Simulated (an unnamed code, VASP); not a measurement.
# Ge (Germanium) in two plane-wave programs

Wanted: the spread between two codes on one cell, functional and k mesh. The cell is taken from a series of runs on this material, whose earlier steps may have relaxed, scaled, displaced or heated it; both programs get it as it stands.

Main program and level: unnamed code; plane waves, with VASP 6.6.1 beside it; r2SCAN, spin-orbit coupling.

## (1) The starting structure

It takes space group Imma (No. 74, orthorhombic). Conventional cell: a = 3.930 Å, b = 4.012 Å, c = 5.710 Å, α = 90.00°, β = 90.00°, γ = 90.00°. Nearest to Ge lie 4 Ge at 2.44 to 2.45 Å.

Coordinates:

```cif
data_structure
_symmetry_space_group_name_H-M 'Imma'
_symmetry_Int_Tables_number 74
_cell_length_a 3.9300
_cell_length_b 4.0120
_cell_length_c 5.7099
_cell_angle_alpha 90.000
_cell_angle_beta 90.000
_cell_angle_gamma 90.000
_cell_volume 90.03
loop_
_atom_site_label
_atom_site_type_symbol
_atom_site_symmetry_multiplicity
_atom_site_Wyckoff_symbol
_atom_site_fract_x
_atom_site_fract_y
_atom_site_fract_z
_atom_site_occupancy
Ge1 Ge 4 e 0.00000 0.75000 0.62375 1
```

## (2) the unnamed code: single point, r2SCAN, spin-orbit coupling, pair 1

The unnamed code runs on its PAW fully relativistic soft_1 files.

With cell and atoms fixed, the geometry can't cause a difference; cores, projectors, grids and the points listed under the comparison can.

Input file input.yaml:

```yaml
crystal:
  lattice:
    - [-0.0289684905, 2.8079109391, 2.8549475877]
    - [2.8079109391, -0.0289684905, 2.8549475877]
    - [2.7789424486, 2.7789424486, 0.0]
  atoms:
    - { symbol: Ge, position: [0.4987541454, 0.4987541454, 0.5012458546] }
    - { symbol: Ge, position: [0.7512458546, 0.7512458546, 0.7487541454] }
kpoints:
  mp_grid: { grid: [8, 8, 8] }
hamiltonian:
  xc: r2scan
  pseudopotentials: { kind: paw_fr, paw: { folder: soft_1 } }
scf:
  occupations: { method: gaussian, width: 0.01 }
  n_extra_bands: 16
output:
  eigenvalues: true
  eigenstates:
    kpoints:
      - [0.0, 0.0, 0.0]
      - [-3.6884e-05, 0.003575143, 0.003538259]
      - [0.003575143, -3.6884e-05, 0.003538259]
      - [0.003635032, 0.003635032, 0.0]
      - [0.002501927, 0.002501927, 0.005003854]
      - [-0.002554089, 0.002554089, 0.0]
      - [0.002544275, 0.005098364, 0.002501927]
      - [-0.002596437, -4.2348e-05, 0.002501927]
      - [0.005098364, 0.002544275, 0.002501927]
      - [-4.2348e-05, -0.002596437, 0.002501927]
      - [0.004141502, 0.004141502, 0.00408563]
      - [-5.5872e-05, -5.5872e-05, 0.00408563]
      - [1.3282e-05, 0.004184092, 0.0]
      - [0.004184092, 1.3282e-05, 0.0]
      - [3.6884e-05, -0.003575143, -0.003538259]
      - [-0.003575143, 3.6884e-05, -0.003538259]
      - [-0.003635032, -0.003635032, 0.0]
      - [-0.002501927, -0.002501927, -0.005003854]
      - [0.002554089, -0.002554089, 0.0]
      - [-0.002544275, -0.005098364, -0.002501927]
      - [0.002596437, 4.2348e-05, -0.002501927]
      - [-0.005098364, -0.002544275, -0.002501927]
      - [4.2348e-05, 0.002596437, -0.002501927]
      - [-0.004141502, -0.004141502, -0.00408563]
      - [5.5872e-05, 5.5872e-05, -0.00408563]
      - [-1.3282e-05, -0.004184092, 0.0]
      - [-0.004184092, -1.3282e-05, 0.0]
      - [-0.000138314, 0.013406787, 0.013268473]
      - [0.013406787, -0.000138314, 0.013268473]
      - [0.013631371, 0.013631371, 0.0]
      - [0.009382227, 0.009382227, 0.018764454]
      - [-0.009577833, 0.009577833, 0.0]
      - [0.009541032, 0.019118865, 0.009382227]
      - [-0.009736638, -0.000158804, 0.009382227]
      - [0.019118865, 0.009541032, 0.009382227]
      - [-0.000158804, -0.009736638, 0.009382227]
      - [0.015530632, 0.015530632, 0.015321113]
      - [-0.000209519, -0.000209519, 0.015321113]
      - [4.9807e-05, 0.015690344, 0.0]
      - [0.015690344, 4.9807e-05, 0.0]
      - [0.000138314, -0.013406787, -0.013268473]
      - [-0.013406787, 0.000138314, -0.013268473]
      - [-0.013631371, -0.013631371, 0.0]
      - [-0.009382227, -0.009382227, -0.018764454]
      - [0.009577833, -0.009577833, 0.0]
      - [-0.009541032, -0.019118865, -0.009382227]
      - [0.009736638, 0.000158804, -0.009382227]
      - [-0.019118865, -0.009541032, -0.009382227]
      - [0.000158804, 0.009736638, -0.009382227]
      - [-0.015530632, -0.015530632, -0.015321113]
      - [0.000209519, 0.000209519, -0.015321113]
      - [-4.9807e-05, -0.015690344, 0.0]
      - [-0.015690344, -4.9807e-05, 0.0]
      - [0.0, 0.5, 0.0]
      - [-3.6884e-05, 0.503575143, 0.003538259]
      - [0.003575143, 0.499963116, 0.003538259]
      - [0.003635032, 0.503635032, 0.0]
      - [0.002501927, 0.502501927, 0.005003854]
      - [-0.002554089, 0.502554089, 0.0]
      - [0.002544275, 0.505098364, 0.002501927]
      - [-0.002596437, 0.499957652, 0.002501927]
      - [0.005098364, 0.502544275, 0.002501927]
      - [-4.2348e-05, 0.497403563, 0.002501927]
      - [0.004141502, 0.504141502, 0.00408563]
      - [-5.5872e-05, 0.499944128, 0.00408563]
      - [1.3282e-05, 0.504184092, 0.0]
      - [0.004184092, 0.500013282, 0.0]
      - [3.6884e-05, 0.496424857, -0.003538259]
      - [-0.003575143, 0.500036884, -0.003538259]
      - [-0.003635032, 0.496364968, 0.0]
      - [-0.002501927, 0.497498073, -0.005003854]
      - [0.002554089, 0.497445911, 0.0]
      - [-0.002544275, 0.494901636, -0.002501927]
      - [0.002596437, 0.500042348, -0.002501927]
      - [-0.005098364, 0.497455725, -0.002501927]
      - [4.2348e-05, 0.502596437, -0.002501927]
      - [-0.004141502, 0.495858498, -0.00408563]
      - [5.5872e-05, 0.500055872, -0.00408563]
      - [-1.3282e-05, 0.495815908, 0.0]
      - [-0.004184092, 0.499986718, 0.0]
      - [-0.000138314, 0.513406787, 0.013268473]
      - [0.013406787, 0.499861686, 0.013268473]
      - [0.013631371, 0.513631371, 0.0]
      - [0.009382227, 0.509382227, 0.018764454]
      - [-0.009577833, 0.509577833, 0.0]
      - [0.009541032, 0.519118865, 0.009382227]
      - [-0.009736638, 0.499841196, 0.009382227]
      - [0.019118865, 0.509541032, 0.009382227]
      - [-0.000158804, 0.490263362, 0.009382227]
      - [0.015530632, 0.515530632, 0.015321113]
      - [-0.000209519, 0.499790481, 0.015321113]
      - [4.9807e-05, 0.515690344, 0.0]
      - [0.015690344, 0.500049807, 0.0]
      - [0.000138314, 0.486593213, -0.013268473]
      - [-0.013406787, 0.500138314, -0.013268473]
      - [-0.013631371, 0.486368629, 0.0]
[... 11 lines left out ...]
      - [0.0, 0.0, 0.5]
      - [-3.6884e-05, 0.003575143, 0.503538259]
      - [0.003575143, -3.6884e-05, 0.503538259]
      - [0.003635032, 0.003635032, 0.5]
      - [0.002501927, 0.002501927, 0.505003854]
      - [-0.002554089, 0.002554089, 0.5]
      - [0.002544275, 0.005098364, 0.502501927]
      - [-0.002596437, -4.2348e-05, 0.502501927]
      - [0.005098364, 0.002544275, 0.502501927]
      - [-4.2348e-05, -0.002596437, 0.502501927]
      - [0.004141502, 0.004141502, 0.50408563]
      - [-5.5872e-05, -5.5872e-05, 0.50408563]
      - [1.3282e-05, 0.004184092, 0.5]
      - [0.004184092, 1.3282e-05, 0.5]
      - [3.6884e-05, -0.003575143, 0.496461741]
      - [-0.003575143, 3.6884e-05, 0.496461741]
      - [-0.003635032, -0.003635032, 0.5]
      - [-0.002501927, -0.002501927, 0.494996146]
      - [0.002554089, -0.002554089, 0.5]
      - [-0.002544275, -0.005098364, 0.497498073]
      - [0.002596437, 4.2348e-05, 0.497498073]
      - [-0.005098364, -0.002544275, 0.497498073]
      - [4.2348e-05, 0.002596437, 0.497498073]
      - [-0.004141502, -0.004141502, 0.49591437]
      - [5.5872e-05, 5.5872e-05, 0.49591437]
      - [-1.3282e-05, -0.004184092, 0.5]
      - [-0.004184092, -1.3282e-05, 0.5]
      - [-0.000138314, 0.013406787, 0.513268473]
      - [0.013406787, -0.000138314, 0.513268473]
      - [0.013631371, 0.013631371, 0.5]
      - [0.009382227, 0.009382227, 0.518764454]
      - [-0.009577833, 0.009577833, 0.5]
      - [0.009541032, 0.019118865, 0.509382227]
      - [-0.009736638, -0.000158804, 0.509382227]
      - [0.019118865, 0.009541032, 0.509382227]
      - [-0.000158804, -0.009736638, 0.509382227]
      - [0.015530632, 0.015530632, 0.515321113]
      - [-0.000209519, -0.000209519, 0.515321113]
      - [4.9807e-05, 0.015690344, 0.5]
      - [0.015690344, 4.9807e-05, 0.5]
      - [0.000138314, -0.013406787, 0.486731527]
      - [-0.013406787, 0.000138314, 0.486731527]
      - [-0.013631371, -0.013631371, 0.5]
      - [-0.009382227, -0.009382227, 0.481235546]
      - [0.009577833, -0.009577833, 0.5]
      - [-0.009541032, -0.019118865, 0.490617773]
      - [0.009736638, 0.000158804, 0.490617773]
      - [-0.019118865, -0.009541032, 0.490617773]
      - [0.000158804, 0.009736638, 0.490617773]
      - [-0.015530632, -0.015530632, 0.484678887]
      - [0.000209519, 0.000209519, 0.484678887]
      - [-4.9807e-05, -0.015690344, 0.5]
      - [-0.015690344, -4.9807e-05, 0.5]
      - [3.8493e-05, 0.402718273, 0.402756766]
      - [1.609e-06, 0.406293416, 0.406295026]
      - [0.003613636, 0.402681389, 0.406295026]
      - [0.003673525, 0.406353305, 0.402756766]
      - [0.00254042, 0.4052202, 0.407760621]
      - [-0.002515596, 0.405272362, 0.402756766]
      - [0.002582768, 0.407816637, 0.405258693]
      - [-0.002557944, 0.402675925, 0.405258693]
      - [0.005136857, 0.405262548, 0.405258693]
      - [-3.855e-06, 0.400121836, 0.405258693]
      - [0.004179995, 0.406859775, 0.406842396]
      - [-1.7379e-05, 0.402662401, 0.406842396]
      - [5.1775e-05, 0.406902365, 0.402756766]
      - [0.004222585, 0.402731555, 0.402756766]
      - [7.5377e-05, 0.39914313, 0.399218507]
      - [-0.00353665, 0.402755157, 0.399218507]
      - [-0.003596539, 0.399083241, 0.402756766]
      - [-0.002463434, 0.400216346, 0.397752912]
      - [0.002592582, 0.400164184, 0.402756766]
      - [-0.002505782, 0.397619909, 0.400254839]
      - [0.00263493, 0.402760621, 0.400254839]
      - [-0.005059871, 0.400173998, 0.400254839]
      - [8.0841e-05, 0.40531471, 0.400254839]
      - [-0.004103009, 0.398576771, 0.398671136]
      - [9.4365e-05, 0.402774145, 0.398671136]
      - [2.5211e-05, 0.398534182, 0.402756766]
      - [-0.004145599, 0.402704991, 0.402756766]
      - [-9.9821e-05, 0.41612506, 0.416025239]
      - [0.01344528, 0.402579959, 0.416025239]
      - [0.013669864, 0.416349644, 0.402756766]
      - [0.00942072, 0.4121005, 0.42152122]
      - [-0.00953934, 0.412296106, 0.402756766]
      - [0.009579524, 0.421837138, 0.412138993]
      - [-0.009698145, 0.402559469, 0.412138993]
      - [0.019157358, 0.412259305, 0.412138993]
      - [-0.000120312, 0.392981636, 0.412138993]
      - [0.015569125, 0.418248905, 0.418077879]
      - [-0.000171026, 0.402508754, 0.418077879]
      - [8.83e-05, 0.418408617, 0.402756766]
      - [0.015728836, 0.402768081, 0.402756766]
      - [0.000176807, 0.389311486, 0.389488293]
      - [-0.013368294, 0.402856588, 0.389488293]
      - [-0.013592878, 0.389086903, 0.402756766]
      - [-0.009343734, 0.393336046, 0.383992312]
      - [0.009616326, 0.39314044, 0.402756766]
      - [-0.009502539, 0.383599408, 0.393374539]
      - [0.009775131, 0.402877078, 0.393374539]
      - [-0.019080372, 0.393177242, 0.393374539]
      - [0.000197297, 0.412454911, 0.393374539]
      - [-0.015492139, 0.387187641, 0.387435653]
      - [0.000248012, 0.402927792, 0.387435653]
      - [-1.1315e-05, 0.38702793, 0.402756766]
      - [-0.015651851, 0.402668466, 0.402756766]
      - [0.416519855, 0.416519855, 0.0]
      - [0.416482972, 0.420094999, 0.003538259]
      - [0.420094999, 0.416482972, 0.003538259]
      - [0.420154888, 0.420154888, 0.0]
      - [0.419021783, 0.419021783, 0.005003854]
      - [0.413965767, 0.419073944, 0.0]
      - [0.41906413, 0.421618219, 0.002501927]
      - [0.413923419, 0.416477508, 0.002501927]
      - [0.421618219, 0.41906413, 0.002501927]
      - [0.416477508, 0.413923419, 0.002501927]
      - [0.420661357, 0.420661357, 0.00408563]
      - [0.416463984, 0.416463984, 0.00408563]
      - [0.416533137, 0.420703947, 0.0]
      - [0.420703947, 0.416533137, 0.0]
      - [0.416556739, 0.412944712, -0.003538259]
      - [0.412944712, 0.416556739, -0.003538259]
      - [0.412884823, 0.412884823, 0.0]
      - [0.414017928, 0.414017928, -0.005003854]
      - [0.419073944, 0.413965767, 0.0]
      - [0.41397558, 0.411421491, -0.002501927]
      - [0.419116292, 0.416562203, -0.002501927]
      - [0.411421491, 0.41397558, -0.002501927]
      - [0.416562203, 0.419116292, -0.002501927]
      - [0.412378354, 0.412378354, -0.00408563]
      - [0.416575727, 0.416575727, -0.00408563]
      - [0.416506573, 0.412335764, 0.0]
      - [0.412335764, 0.416506573, 0.0]
      - [0.416381541, 0.429926643, 0.013268473]
      - [0.429926643, 0.416381541, 0.013268473]
      - [0.430151226, 0.430151226, 0.0]
      - [0.425902082, 0.425902082, 0.018764454]
      - [0.406942022, 0.426097689, 0.0]
      - [0.426060887, 0.43563872, 0.009382227]
      - [0.406783218, 0.416361051, 0.009382227]
      - [0.43563872, 0.426060887, 0.009382227]
      - [0.416361051, 0.406783218, 0.009382227]
      - [0.432050487, 0.432050487, 0.015321113]
      - [0.416310336, 0.416310336, 0.015321113]
      - [0.416569663, 0.432210199, 0.0]
      - [0.432210199, 0.416569663, 0.0]
      - [0.41665817, 0.403113068, -0.013268473]
      - [0.403113068, 0.41665817, -0.013268473]
      - [0.402888485, 0.402888485, 0.0]
      - [0.407137628, 0.407137628, -0.018764454]
      - [0.426097689, 0.406942022, 0.0]
      - [0.406978824, 0.397400991, -0.009382227]
      - [0.426256493, 0.41667866, -0.009382227]
      - [0.397400991, 0.406978824, -0.009382227]
      - [0.41667866, 0.426256493, -0.009382227]
      - [0.400989224, 0.400989224, -0.015321113]
      - [0.416729375, 0.416729375, -0.015321113]
      - [0.416470048, 0.400829512, 0.0]
      - [0.400829512, 0.416470048, 0.0]
      - [0.0, 0.0, 0.0]
      - [-3.6884e-05, 0.003575143, 0.003538259]
      - [0.003575143, -3.6884e-05, 0.003538259]
      - [0.003635032, 0.003635032, 0.0]
      - [0.002501927, 0.002501927, 0.005003854]
      - [-0.002554089, 0.002554089, 0.0]
      - [0.002544275, 0.005098364, 0.002501927]
      - [-0.002596437, -4.2348e-05, 0.002501927]
      - [0.005098364, 0.002544275, 0.002501927]
      - [-4.2348e-05, -0.002596437, 0.002501927]
      - [0.004141502, 0.004141502, 0.00408563]
      - [-5.5872e-05, -5.5872e-05, 0.00408563]
      - [1.3282e-05, 0.004184092, 0.0]
      - [0.004184092, 1.3282e-05, 0.0]
      - [3.6884e-05, -0.003575143, -0.003538259]
      - [-0.003575143, 3.6884e-05, -0.003538259]
      - [-0.003635032, -0.003635032, 0.0]
      - [-0.002501927, -0.002501927, -0.005003854]
      - [0.002554089, -0.002554089, 0.0]
      - [-0.002544275, -0.005098364, -0.002501927]
      - [0.002596437, 4.2348e-05, -0.002501927]
      - [-0.005098364, -0.002544275, -0.002501927]
      - [4.2348e-05, 0.002596437, -0.002501927]
      - [-0.004141502, -0.004141502, -0.00408563]
      - [5.5872e-05, 5.5872e-05, -0.00408563]
      - [-1.3282e-05, -0.004184092, 0.0]
      - [-0.004184092, -1.3282e-05, 0.0]
      - [-0.000138314, 0.013406787, 0.013268473]
      - [0.013406787, -0.000138314, 0.013268473]
      - [0.013631371, 0.013631371, 0.0]
      - [0.009382227, 0.009382227, 0.018764454]
      - [-0.009577833, 0.009577833, 0.0]
      - [0.009541032, 0.019118865, 0.009382227]
      - [-0.009736638, -0.000158804, 0.009382227]
      - [0.019118865, 0.009541032, 0.009382227]
      - [-0.000158804, -0.009736638, 0.009382227]
      - [0.015530632, 0.015530632, 0.015321113]
      - [-0.000209519, -0.000209519, 0.015321113]
      - [4.9807e-05, 0.015690344, 0.0]
      - [0.015690344, 4.9807e-05, 0.0]
      - [0.000138314, -0.013406787, -0.013268473]
      - [-0.013406787, 0.000138314, -0.013268473]
      - [-0.013631371, -0.013631371, 0.0]
      - [-0.009382227, -0.009382227, -0.018764454]
      - [0.009577833, -0.009577833, 0.0]
      - [-0.009541032, -0.019118865, -0.009382227]
      - [0.009736638, 0.000158804, -0.009382227]
      - [-0.019118865, -0.009541032, -0.009382227]
      - [0.000158804, 0.009736638, -0.009382227]
      - [-0.015530632, -0.015530632, -0.015321113]
      - [0.000209519, 0.000209519, -0.015321113]
      - [-4.9807e-05, -0.015690344, 0.0]
      - [-0.015690344, -4.9807e-05, 0.0]
magnetization:
  noncollinear: true
  spin_orbit: true
checkpoint:
  read: start.run
  write: ck
  compress: false
  write_wavefunctions: false
  write_every: 100000
```

The run is started by

```console
dft run input.yaml --threads 4 --pin off --max-ram 9216MiB --backend cpu --events-out ev --progress --plain --runs-dir out
```

Numbers of over 12 decimals in the logs are rounded to 6 here.

What it wrote:

```text
scf.n_extra_bands = 16 over 28 filled bands (N_el = 28.0): the run solves 44 bands
Engine: dft, x86_64-unknown-linux-gnu
Pseudopotentials: kind: paw_fr
Pseudopotential: Ge, paw, valence charge 14, recommended cutoff 500 eV (meta_gga), soft_1/Ge.paw
Functional definition: r2SCAN
  parameter k0 = 0.174
  parameter k1 = 0.065
  parameter a1 = 4.9479
  exchange = r2scan_x(k0 = k0, k1 = k1, a1 = a1)
  correlation = r2scan_c
non-collinear run that drives no moment, with spin-orbit: no starting moment large enough to seed its density (crystal.atoms[].spin), no starting occupations that ask for one, no magnetisation constraint and no magnetic field, so the semilocal B_xc is pinned to zero
Crystal: 2 atoms, lattice volume = 45.014 Å³
Basis set: ecut = 500 eV, 1159 PW (Γ), exchange–correlation on 120×120×120 points (64 copies of the dense FFT grid, shifted against one another)
Bands: 44, of which v1, the nominal top of the filled ones, is band 28 counted from 1 (27 counted from 0)
Symmetry: 8 space group operations + 8 with time reversal
Magnetic group: BNS 74.555 (UNI 653), of the structure as read, at distance tolerance 3.6e-5 Å
k-points: 95 of 512
Projection manifold: j_resolved (fully-relativistic pseudo-atomic orbitals)
Non-local potential: Ge, projectors of the file, resolved by j, l = 0: 2, l = 1: 4, l = 2: 6, l = 3: 2
PAW form: soft (Blöchl's): semilocal exchange-correlation on the pseudo side does not see the compensation charge
PAW frozen core: Ge, regenerated for the run's functional (the file was generated under x = pbe(κ = 0.804, μ = 0.219515), c = pbe(β = 0.066725))
PAW one-centre angular grid: Ge, 590 points (default); XC on 261 of its mesh's 2687 points in the sphere
Initial density: read from a saved state, or passed on in memory by an earlier SCF of this step, an earlier step, the calling program or the single point that the run made first
Initial wavefunctions: pseudopotential atomic-orbital guess
Functional: x = r2scan, c = r2scan; τ floored in thin density (d = 2e-4 eV/Å³)
iter 1 solved again at ethr=3.64e-7 eV; its pass at ethr=3.10e-3 eV (dr2=1.02e-4 eV) is discarded
SCF iter   1: F=—  HF=-8600.348541 eV  |F-HF|=—  |Δ(HF+E_count)|=         —  Δρ=1.72e-6  dr2=3.92e-10  dr2_τ=1.07e-12  dr2_m=0.00e0 (ungated)  ethr=3.64e-7  |M|=0.00e0 ∫|m|=0.00e0 μB  |m|>n=0.0e0 m-floor=0.0e0 τ_xc=0.0e0  β_m=0.30  ⟨swp⟩=4.5  Hψ=16403  notcnv=0
eigensolver tolerance schedule: the retry pair's looser diagonalisation over-reported the residual by 259610.78 of it (diagonalisation noise at an unbounded share of the residual, at the tolerance the schedule requests for it); recorded, not acted on — ethr = c·dr2/N_el stays at c = 1.0e-1
preconditioner: auto → none  [insulator: Δε(μ)=0.178 eV  Ē_g=27.749 eV  σ=0.010 eV  W_gap=1.00  n_scr=14 (ndim 8)  ℏωp=29.3 eV  f_vac=0.071  D(μ)=0.00/eV (n_scr^D=0)  ε∞_Penn≈2.1]
SCF iter   2: F=—  HF=-8600.348541 eV  |F-HF|=—  |Δ(HF+E_count)|=   4.59e-8  Δρ=1.14e-6  dr2=1.63e-10  dr2_τ=6.22e-13  dr2_m=0.00e0 (ungated)  ethr=1.40e-12  |M|=0.00e0 ∫|m|=0.00e0 μB  |m|>n=0.0e0 m-floor=0.0e0 τ_xc=0.0e0  β_m=0.47  ⟨swp⟩=6.0  Hψ=7800  notcnv=0
SCF iter   3: F=-8600.348541 eV  HF=-8600.348541 eV  |F-HF|=1.82e-11  |Δ(HF+E_count)|=  6.00e-11  Δρ=4.97e-7  dr2=2.96e-11  dr2_τ=1.22e-13  dr2_m=0.00e0 (ungated)  ethr=1.00e-12  |M|=0.00e0 ∫|m|=0.00e0 μB  |m|>n=0.0e0 m-floor=0.0e0 τ_xc=0.0e0  ⟨swp⟩=1.0  Hψ=5425  notcnv=0
SCF 1 converged in 3 iterations: F = -8600.348541 eV  dr2 = 2.96e-11
  greatest PAW one-centre occupation: 0.997 electrons in one spin orbital (limit 2), on the Ge atom at site 1 (counted from 0), in its partial waves of l = 2
NSCF: frozen V_eff on 318 k-points
SCF converged after 3 iterations
Magnetization: |M| = 0.0000 μB,  M = (+0.0000, +0.0000, +0.0000) μB
Absolute magnetization: 0.0000 μB (∫|m|)
  site 0: m = (+0.0000, +0.0000, +0.0000) μB, |m| = 0.0000 μB  (R = 1.01 Å)
  site 1: m = (+0.0000, +0.0000, +0.0000) μB, |m| = 0.0000 μB  (R = 1.01 Å)
Free energy (F): -8600.348541 eV
Harris-Foulkes:  -8600.348541 eV  (|F-HF|=1.82e-11)
Internal energy: -8600.348541 eV  (E = F + TS)
E sigma→0 (E₀):  -8600.348541 eV
Fermi energy:    8.707155 eV
--- Per-component energies (eV) ---
  E_band       = -316.901974
  E_kinetic    = 185.285020
  E_local      = -4493.961242  (includes V_loc(G=0)·N_el)
  E_nonlocal   = 437.337536
  E_hartree    = 2145.384834
  E_xc         = -131.907125
  E_vxc        = -136.880555  (∫ρ·V_xc dr)
  E_paw        = -4047.839716  (= ΣΔE_a)
  E_vpaw       = -606.610135  (= ΣTr[D̂ρ^β])
  E_aug_tail   = -0.000009  (compensation charges beyond the density's cutoff)
  E_vtau       = 7.157808  (kinetic-family band-sum trace: ∫τ·v_τ [+ j·A + Jᵃ·Aᵃ] dr)
  E_ewald      = -2692.508005
  E_core_change = -2.139835  (= ΣΔE_core)
  E_smearing   = -0.000000  (= −TS)
  E_closure    = 0.000000  (closes the sum)
  Σ components = -8600.348541   (vs F -8600.348541, Δ=0.00e0)
--- Band table (eV; the first three rows and the last of 95) ---
  k-point 0: bands = [... 24 lower, 8.4504, 8.4504, 8.6183, 8.6183, 8.9035, 8.9035, 10.9704, 10.9704, ... 12 higher]
  k-point 1: bands = [... 24 lower, 7.9388, 7.9388, 8.1247, 8.1247, 9.7015, 9.7015, 11.4884, 11.4884, ... 12 higher]
  k-point 2: bands = [... 24 lower, 7.3458, 7.3458, 7.5332, 7.5332, 9.3068, 9.3068, 12.1982, 12.1982, ... 12 higher]
  k-point 94: bands = [... 24 lower, 5.1340, 5.1340, 5.3929, 5.3929, 9.3259, 9.3259, 9.6794, 9.6794, ... 12 higher]
```

Run time: 76 s. Hardware: 4 threads of Intel Xeon at 2.50GHz (Skylake/Cascade Lake), shared host; peak memory 1.1 GiB.

Reading the cycles: dr2 is the Hartree energy of the density residual (eV), the measure of convergence; HF is the Harris–Foulkes estimate of the energy, which meets the free energy F at convergence.

[end of part 1 of 3]

[Lines on the potential files, build, host, timing and source positions are cut from VASP's logs without a mark.]

[Logs are printed without paths, hosts, clocks, repeated set-up lines and the standing remarks that a program may print on its own settings, such as how far it seeks lower states.]

[Hosts, paths, dates, database ids (printed as entryN), source tags and the programs' standing remarks are cut or masked in the printed files.]

[VASP runs that did not converge can be left out without a line of their own.]
